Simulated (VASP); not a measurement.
# CdBr2 (R-3m) in VASP: notebook, part 2 of 2

VASP 6.6.1. The steps go on from the part before.

## 4. Single point, r2SCAN

This run uses another cell than the first one, of 26.80 Å³/atom.

Input file POSCAR:

```
CdBr2
1.0
    1.9602765012      1.1317661657      6.0402244809
   -1.9602765012      1.1317661657      6.0402244809
    0.0000000000     -2.2635323314      6.0402244809
Cd Br
1 2
Direct
    0.0000000000      0.0000000000      0.0000000000
    0.2466604825      0.2466604825      0.2466604825
    0.7533395175      0.7533395175      0.7533395175
```

Input file INCAR.step1:

```
ALGO = Normal
EDIFF = 1E-4
ENCUT = 520
GGA = PE
ISMEAR = 0
LASPH = True
LCHARG = False
LREAL = False
LWAVE = True
NBANDS = 20
NELM = 100
PREC = Accurate
SIGMA = 0.02
```

Input file INCAR.step2:

```
ALGO = Normal
EDIFF = 1E-7
ENCUT = 520
ISIF = 2
ISMEAR = 0
ISTART = 1
LASPH = True
LCHARG = False
LMIXTAU = True
LREAL = False
LWAVE = False
METAGGA = R2SCAN
NBANDS = 20
NELM = 100
PREC = Accurate
SIGMA = 0.02
```

Input file KPOINTS:

```
k-points
0
Gamma
  6 6 6
```

Potentials or basis: VASP PAW PBE potentials, release 64 (Cd, Br).

Launch:

```bash
$ cat potpaw_PBE.64/Cd/POTCAR potpaw_PBE.64/Br/POTCAR > POTCAR
$ cp INCAR.step1 INCAR
$ mpirun -np 1 vasp_std > vasp.out
$ cp INCAR.step2 INCAR
$ mpirun -np 1 vasp_std > vasp.out
```

OUTCAR:

```text
EDIFF = 1E-7
   ENCUT = 520
   ISIF = 2
   ISMEAR = 0
   ISTART = 1
   LASPH = True
   LREAL = False
   METAGGA = R2SCAN
   NELM = 100
   PREC = Accurate

 ion  position               nearest neighbor table
   1  0.000  0.000  0.000-   3 2.76   3 2.76   2 2.76   2 2.76   3 2.76   2 2.76
   2  0.247  0.247  0.247-   1 2.76   1 2.76   1 2.76
   3  0.753  0.753  0.753-   1 2.76   1 2.76   1 2.76

  LATTYP: Found a trigonal (rhomboedric) cell.
 ALAT       =     6.4504178465
 COS(alpha) =     0.8152906132

  Lattice vectors:

 A1 = (   1.9602765012,   1.1317661657,   6.0402244809)
 A2 = (  -1.9602765012,   1.1317661657,   6.0402244809)
 A3 = (   0.0000000000,  -2.2635323314,   6.0402244809)

Analysis of symmetry for initial positions (statically):
=====================================================================
 Subroutine PRICEL returns:
 Original cell was already a primitive cell.

 Routine SETGRP: Setting up the symmetry group for a
 trigonal (rhombohedral) supercell.

 Subroutine GETGRP returns: Found 12 space group operations
 (whereof 12 operations were pure point group operations)
 out of a pool of 12 trial point group operations.

The static configuration has the point symmetry D_3d.

Analysis of symmetry for dynamics (positions and initial velocities):
=====================================================================
 Subroutine PRICEL returns:
 Original cell was already a primitive cell.

 Routine SETGRP: Setting up the symmetry group for a
 trigonal (rhombohedral) supercell.

 Subroutine GETGRP returns: Found 12 space group operations
 (whereof 12 operations were pure point group operations)
 out of a pool of 12 trial point group operations.

The dynamic configuration has the point symmetry D_3d.

 Subroutine INISYM returns: Found 12 space group operations
 (whereof 12 operations are pure point group operations),
 and found     1 'primitive' translations

----------------------------------------------------------------------------------------

                                     Primitive cell

  volume of cell :      80.4041

  direct lattice vectors                    reciprocal lattice vectors
     1.960276501  1.131766166  6.040224481     0.255066058  0.147262457  0.055185587
    -1.960276501  1.131766166  6.040224481    -0.255066058  0.147262457  0.055185587
     0.000000000 -2.263532331  6.040224481     0.000000000 -0.294524915  0.055185587

  length of vectors
     6.450417847  6.450417847  6.450417847     0.299650420  0.299650420  0.299650420

  position of ions in fractional coordinates (direct lattice)
     0.000000000  0.000000000  0.000000000
     0.246660482  0.246660482  0.246660482
     0.753339518  0.753339518  0.753339518

  ion indices of the primitive-cell ions
   primitive index   ion index
                 1           1
                 2           2
                 3           3

----------------------------------------------------------------------------------------

 KPOINTS: k-points

Automatic generation of k-mesh.
 Grid dimensions read from file:
 generate k-points for:    6    6    6

 Generating k-lattice:

  Cartesian coordinates                     Fractional coordinates (reciprocal lattice)
     0.042511010  0.024543743  0.009197598     0.166666667  0.000000000 -0.000000000
    -0.042511010  0.024543743  0.009197598     0.000000000  0.166666667 -0.000000000
     0.000000000 -0.049087486  0.009197598    -0.000000000 -0.000000000  0.166666667

  Length of vectors
     0.049941737  0.049941737  0.049941737

  Shift w.r.t. Gamma in fractional coordinates (k-lattice)
     0.000000000  0.000000000  0.000000000

 Subroutine IBZKPT returns following result:
 ===========================================

 Found     32 irreducible k-points:

 Following reciprocal coordinates:
            Coordinates               Weight
  0.000000  0.000000  0.000000      1.000000
  0.166667 -0.000000  0.000000      6.000000
  0.333333 -0.000000  0.000000      6.000000
  0.500000 -0.000000 -0.000000      3.000000
  0.166667  0.166667  0.000000      6.000000
  0.333333  0.166667  0.000000     12.000000
[... 16 lines left out ...]
  0.500000  0.500000  0.166667      6.000000
 -0.333333  0.500000  0.166667     12.000000
 [... further k-points ...]
   k-points           NKPTS =     32   k-points in BZ     NKDIM =     32   number of bands    NBANDS=     20
   number of dos      NEDOS =    301   number of ions     NIONS =      3
   total plane-waves  NPLWV = 110592
   dimension x,y,z NGX =    48 NGY =   48 NGZ =   48
   dimension x,y,z NGXF=    96 NGYF=   96 NGZF=   96
   ions per type =               1   2
   NGX,Y,Z   is equivalent  to a cutoff of  12.37, 12.37, 12.37 a.u.
   NGXF,Y,Z  is equivalent  to a cutoff of  24.74, 24.74, 24.74 a.u.
 SYSTEM =  unknown system
   PREC   = accura    normal or accurate (medium, high low for compatibility)
   ISTART =      1    job   : 0-new  1-cont  2-samecut
   ICHARG =      0    charge: 1-file 2-atom 10-const
   ISPIN  =      1    spin polarized calculation?
   LNONCOLLINEAR =      F non collinear calculations
   LSORBIT =      F    spin-orbit coupling
   LASPH  =      T    aspherical Exc in radial PAW
   ENCUT  =  520.0 eV  38.22 Ry    6.18 a.u.  11.99 11.99 11.99*2*pi/ulx,y,z
   NELM   =    100;   NELMIN=  2; NELMDL=  0     # of ELM steps
   EDIFF  = 0.1E-06   stopping-criterion for ELM
   LREAL  =      F    real-space projection
   EDIFFG = 0.1E-05   stopping-criterion for IOM
   NSW    =      0    number of steps for IOM
   IBRION =     -1    ionic relax: 0-MD 1-quasi-New 2-CG
   NFREE  =      0    steps in history (QN), initial steepest desc. (CG)
   ISIF   =      2    stress and relaxation
   ISYM   =      2    0-nonsym 1-usesym 2-fastsym
   POTIM  = 0.5000    time-step for ionic-motion
   TEBEG  =    0.0;   TEEND  =   0.0 temperature during run
   PSTRESS=    0.0 pullay stress
   NELECT =      26.0000    total number of electrons
   NUPDOWN=      -1.0000    fix difference up-down
   EMIN   =  10.00;   EMAX   =-10.00  energy-range for DOS
   EFERMI =   0.00;   METHOD = LEGACY
   ISMEAR =     0;   SIGMA  =   0.02  broadening in eV -4-tet -1-fermi 0-gaus
   EFERMI_NEDOS =   21; number of points for ismear=-14 and -15
   IALGO  =     38    algorithm
   IMIX   =      4    mixing-type and parameters
     AMIX     =   0.40;   BMIX     =  1.00
     AMIX_MAG =   1.60;   BMIX_MAG =  1.00
  volume/ion in A,a.u.               =      26.80       180.86
  Fermi-wavevector in a.u.,A,eV,Ry     =   1.123673  2.123433 17.179264  1.262640
  Thomas-Fermi vector in A             =   2.260340
   LORBIT       =      0    0 simple, 1 ext, 2 COOP (PROOUT), +10 PAW based schemes
   METAGGA = R2SCAN    functional components
   LHFCALC =     F    Hartree Fock is set to
   AEXX    =    0.0000 exact exchange contribution
   IVDW    =     0    specifies the selected vdW correction
   LEPSILON=     F    determine dielectric tensor
   LRPA    =     F    only Hartree local field effects (RPA)
 non-spin polarized calculation
 Gauss-broadening in eV      SIGMA  =   0.02
  energy-cutoff  :      520.00
  volume of cell :       80.40
 maximum number of plane-waves:      2203
   NGX = 23   NGY = 23   NGZ = 23

 number of electron      25.9999998 magnetization

 Free energy of the ion-electron system (eV)
  ---------------------------------------------------
  ext. energy  EPLUGINS =         0.00000000
  ---------------------------------------------------
  free energy    TOTEN  =       -49.69965467 eV

  energy without entropy =      -49.69965467  energy(sigma->0) =      -49.69965467

 E-fermi :   0.2832     XC(G=0):  -9.5934

 val. band max:        0.1440906568   @ k =  -0.1667   0.1667   0.0000
 cond. band min:       3.5598874417   @ k =   0.0000   0.0000   0.0000
 fundamental gap:      3.4157967850
 Fermi energy:         0.2832343857

 k-point     1 :       0.0000    0.0000    0.0000
  band No.  band energies     occupation
      1     -14.5016      2.00000
      2     -13.7248      2.00000
      3      -7.2366      2.00000
      4      -7.2366      2.00000
      5      -7.0990      2.00000
      6      -6.8958      2.00000
[... 12 lines left out ...]
     19      11.3968      0.00000
[... 513 lines left out ...]
      4      -7.0451      2.00000
      5      -6.9176      2.00000
      6      -6.8622      2.00000
[... 12 lines left out ...]
     19      11.1672      0.00000
     20      12.7069      0.00000

 [... further k-points ...]

------------------------ aborting loop because EDIFF is reached ----------------------------------------

  FORCE on cell =-STRESS in cart. coord.  units (eV):
  Direction    XX          YY          ZZ          XY          YZ          ZX
  --------------------------------------------------------------------------------------
  -------------------------------------------------------------------------------------
  Total        1.6392351      1.6392351      1.6063294      0.0000000     -0.0000000      0.0000000
  in kB       32.6643079     32.6643079     32.0086112      0.0000000     -0.0000000      0.0000000
  external PRESSURE =      32.4457423 kB  Pullay stress =       0.0000000 kB

 VOLUME and BASIS-vectors are now :
 -----------------------------------------------------------------------------
  energy-cutoff  :      520.00
  volume of cell :       80.40
      direct lattice vectors                 reciprocal lattice vectors
     1.960276501  1.131766166  6.040224481     0.255066058  0.147262457  0.055185587
    -1.960276501  1.131766166  6.040224481    -0.255066058  0.147262457  0.055185587
     0.000000000 -2.263532331  6.040224481     0.000000000 -0.294524915  0.055185587

 POSITION                                       TOTAL-FORCE (eV/Angst)
 -----------------------------------------------------------------------------------
      0.00000      0.00000      0.00000         0.000000      0.000000      0.000000
      0.00000      0.00000      4.46965         0.000000      0.000000     -0.039108
      0.00000      0.00000     13.65102         0.000000     -0.000000      0.039108
 -----------------------------------------------------------------------------------
    total drift:                                0.000000      0.000000     -0.000000

  FREE ENERGIE OF THE ION-ELECTRON SYSTEM (eV)
  ---------------------------------------------------
  free  energy   TOTEN  =       -49.6996546690 eV

  energy  without entropy=      -49.6996546690  energy(sigma->0) =      -49.69965467
```

OSZICAR.step1:

```text
N       E                     dE             d eps       ncg     rms          rms(c)
DAV:   1     0.177720364340E+03    0.17772E+03   -0.12698E+04  1288   0.117E+03
DAV:   2     0.438874103470E+01   -0.17333E+03   -0.16689E+03  1484   0.270E+02
DAV:   3    -0.685373089669E+01   -0.11242E+02   -0.11203E+02  1516   0.696E+01
DAV:   4    -0.694544977729E+01   -0.91719E-01   -0.91697E-01  1460   0.648E+00
DAV:   5    -0.694603348180E+01   -0.58370E-03   -0.58370E-03  1556   0.517E-01    0.785E+00
DAV:   6    -0.652862189531E+01    0.41741E+00   -0.71378E-01  1320   0.980E+00    0.629E+00
DAV:   7    -0.649803759079E+01    0.30584E-01   -0.28944E-01  1432   0.360E+00    0.247E+00
DAV:   8    -0.649728597131E+01    0.75162E-03   -0.44264E-02  1380   0.240E+00    0.360E-01
DAV:   9    -0.649690963198E+01    0.37634E-03   -0.45731E-03  1432   0.849E-01    0.166E-01
DAV:  10    -0.649697019569E+01   -0.60564E-04   -0.43609E-04  1404   0.195E-01
   1 F= -.64969702E+01 E0= -.64969702E+01  d E =-.229762E-16
```

Run time: 7.2 min. Hardware: 1 thread of AMD EPYC 7R13 (Zen 3), shared host; peak memory 0.34 GiB.

What came out:

| Quantity | Value |
| --- | --- |
| Free energy | -49.6997 eV |
| Pressure | 3.2 GPa |
| Largest force | 0.039 eV/Å |
| Band gap on the k mesh | 3.42 eV (least direct gap 3.63 eV) |

Forces on the atoms (eV/Å):
```
Cd   0.000  0.000  0.000
Br   0.000  0.000 -0.039
Br   0.000  0.000  0.039
```

Caveat: the cell stands under pressure; the PAW data sets were made with another functional, which shifts forces and pressure a little. A k mesh can miss the band edges.
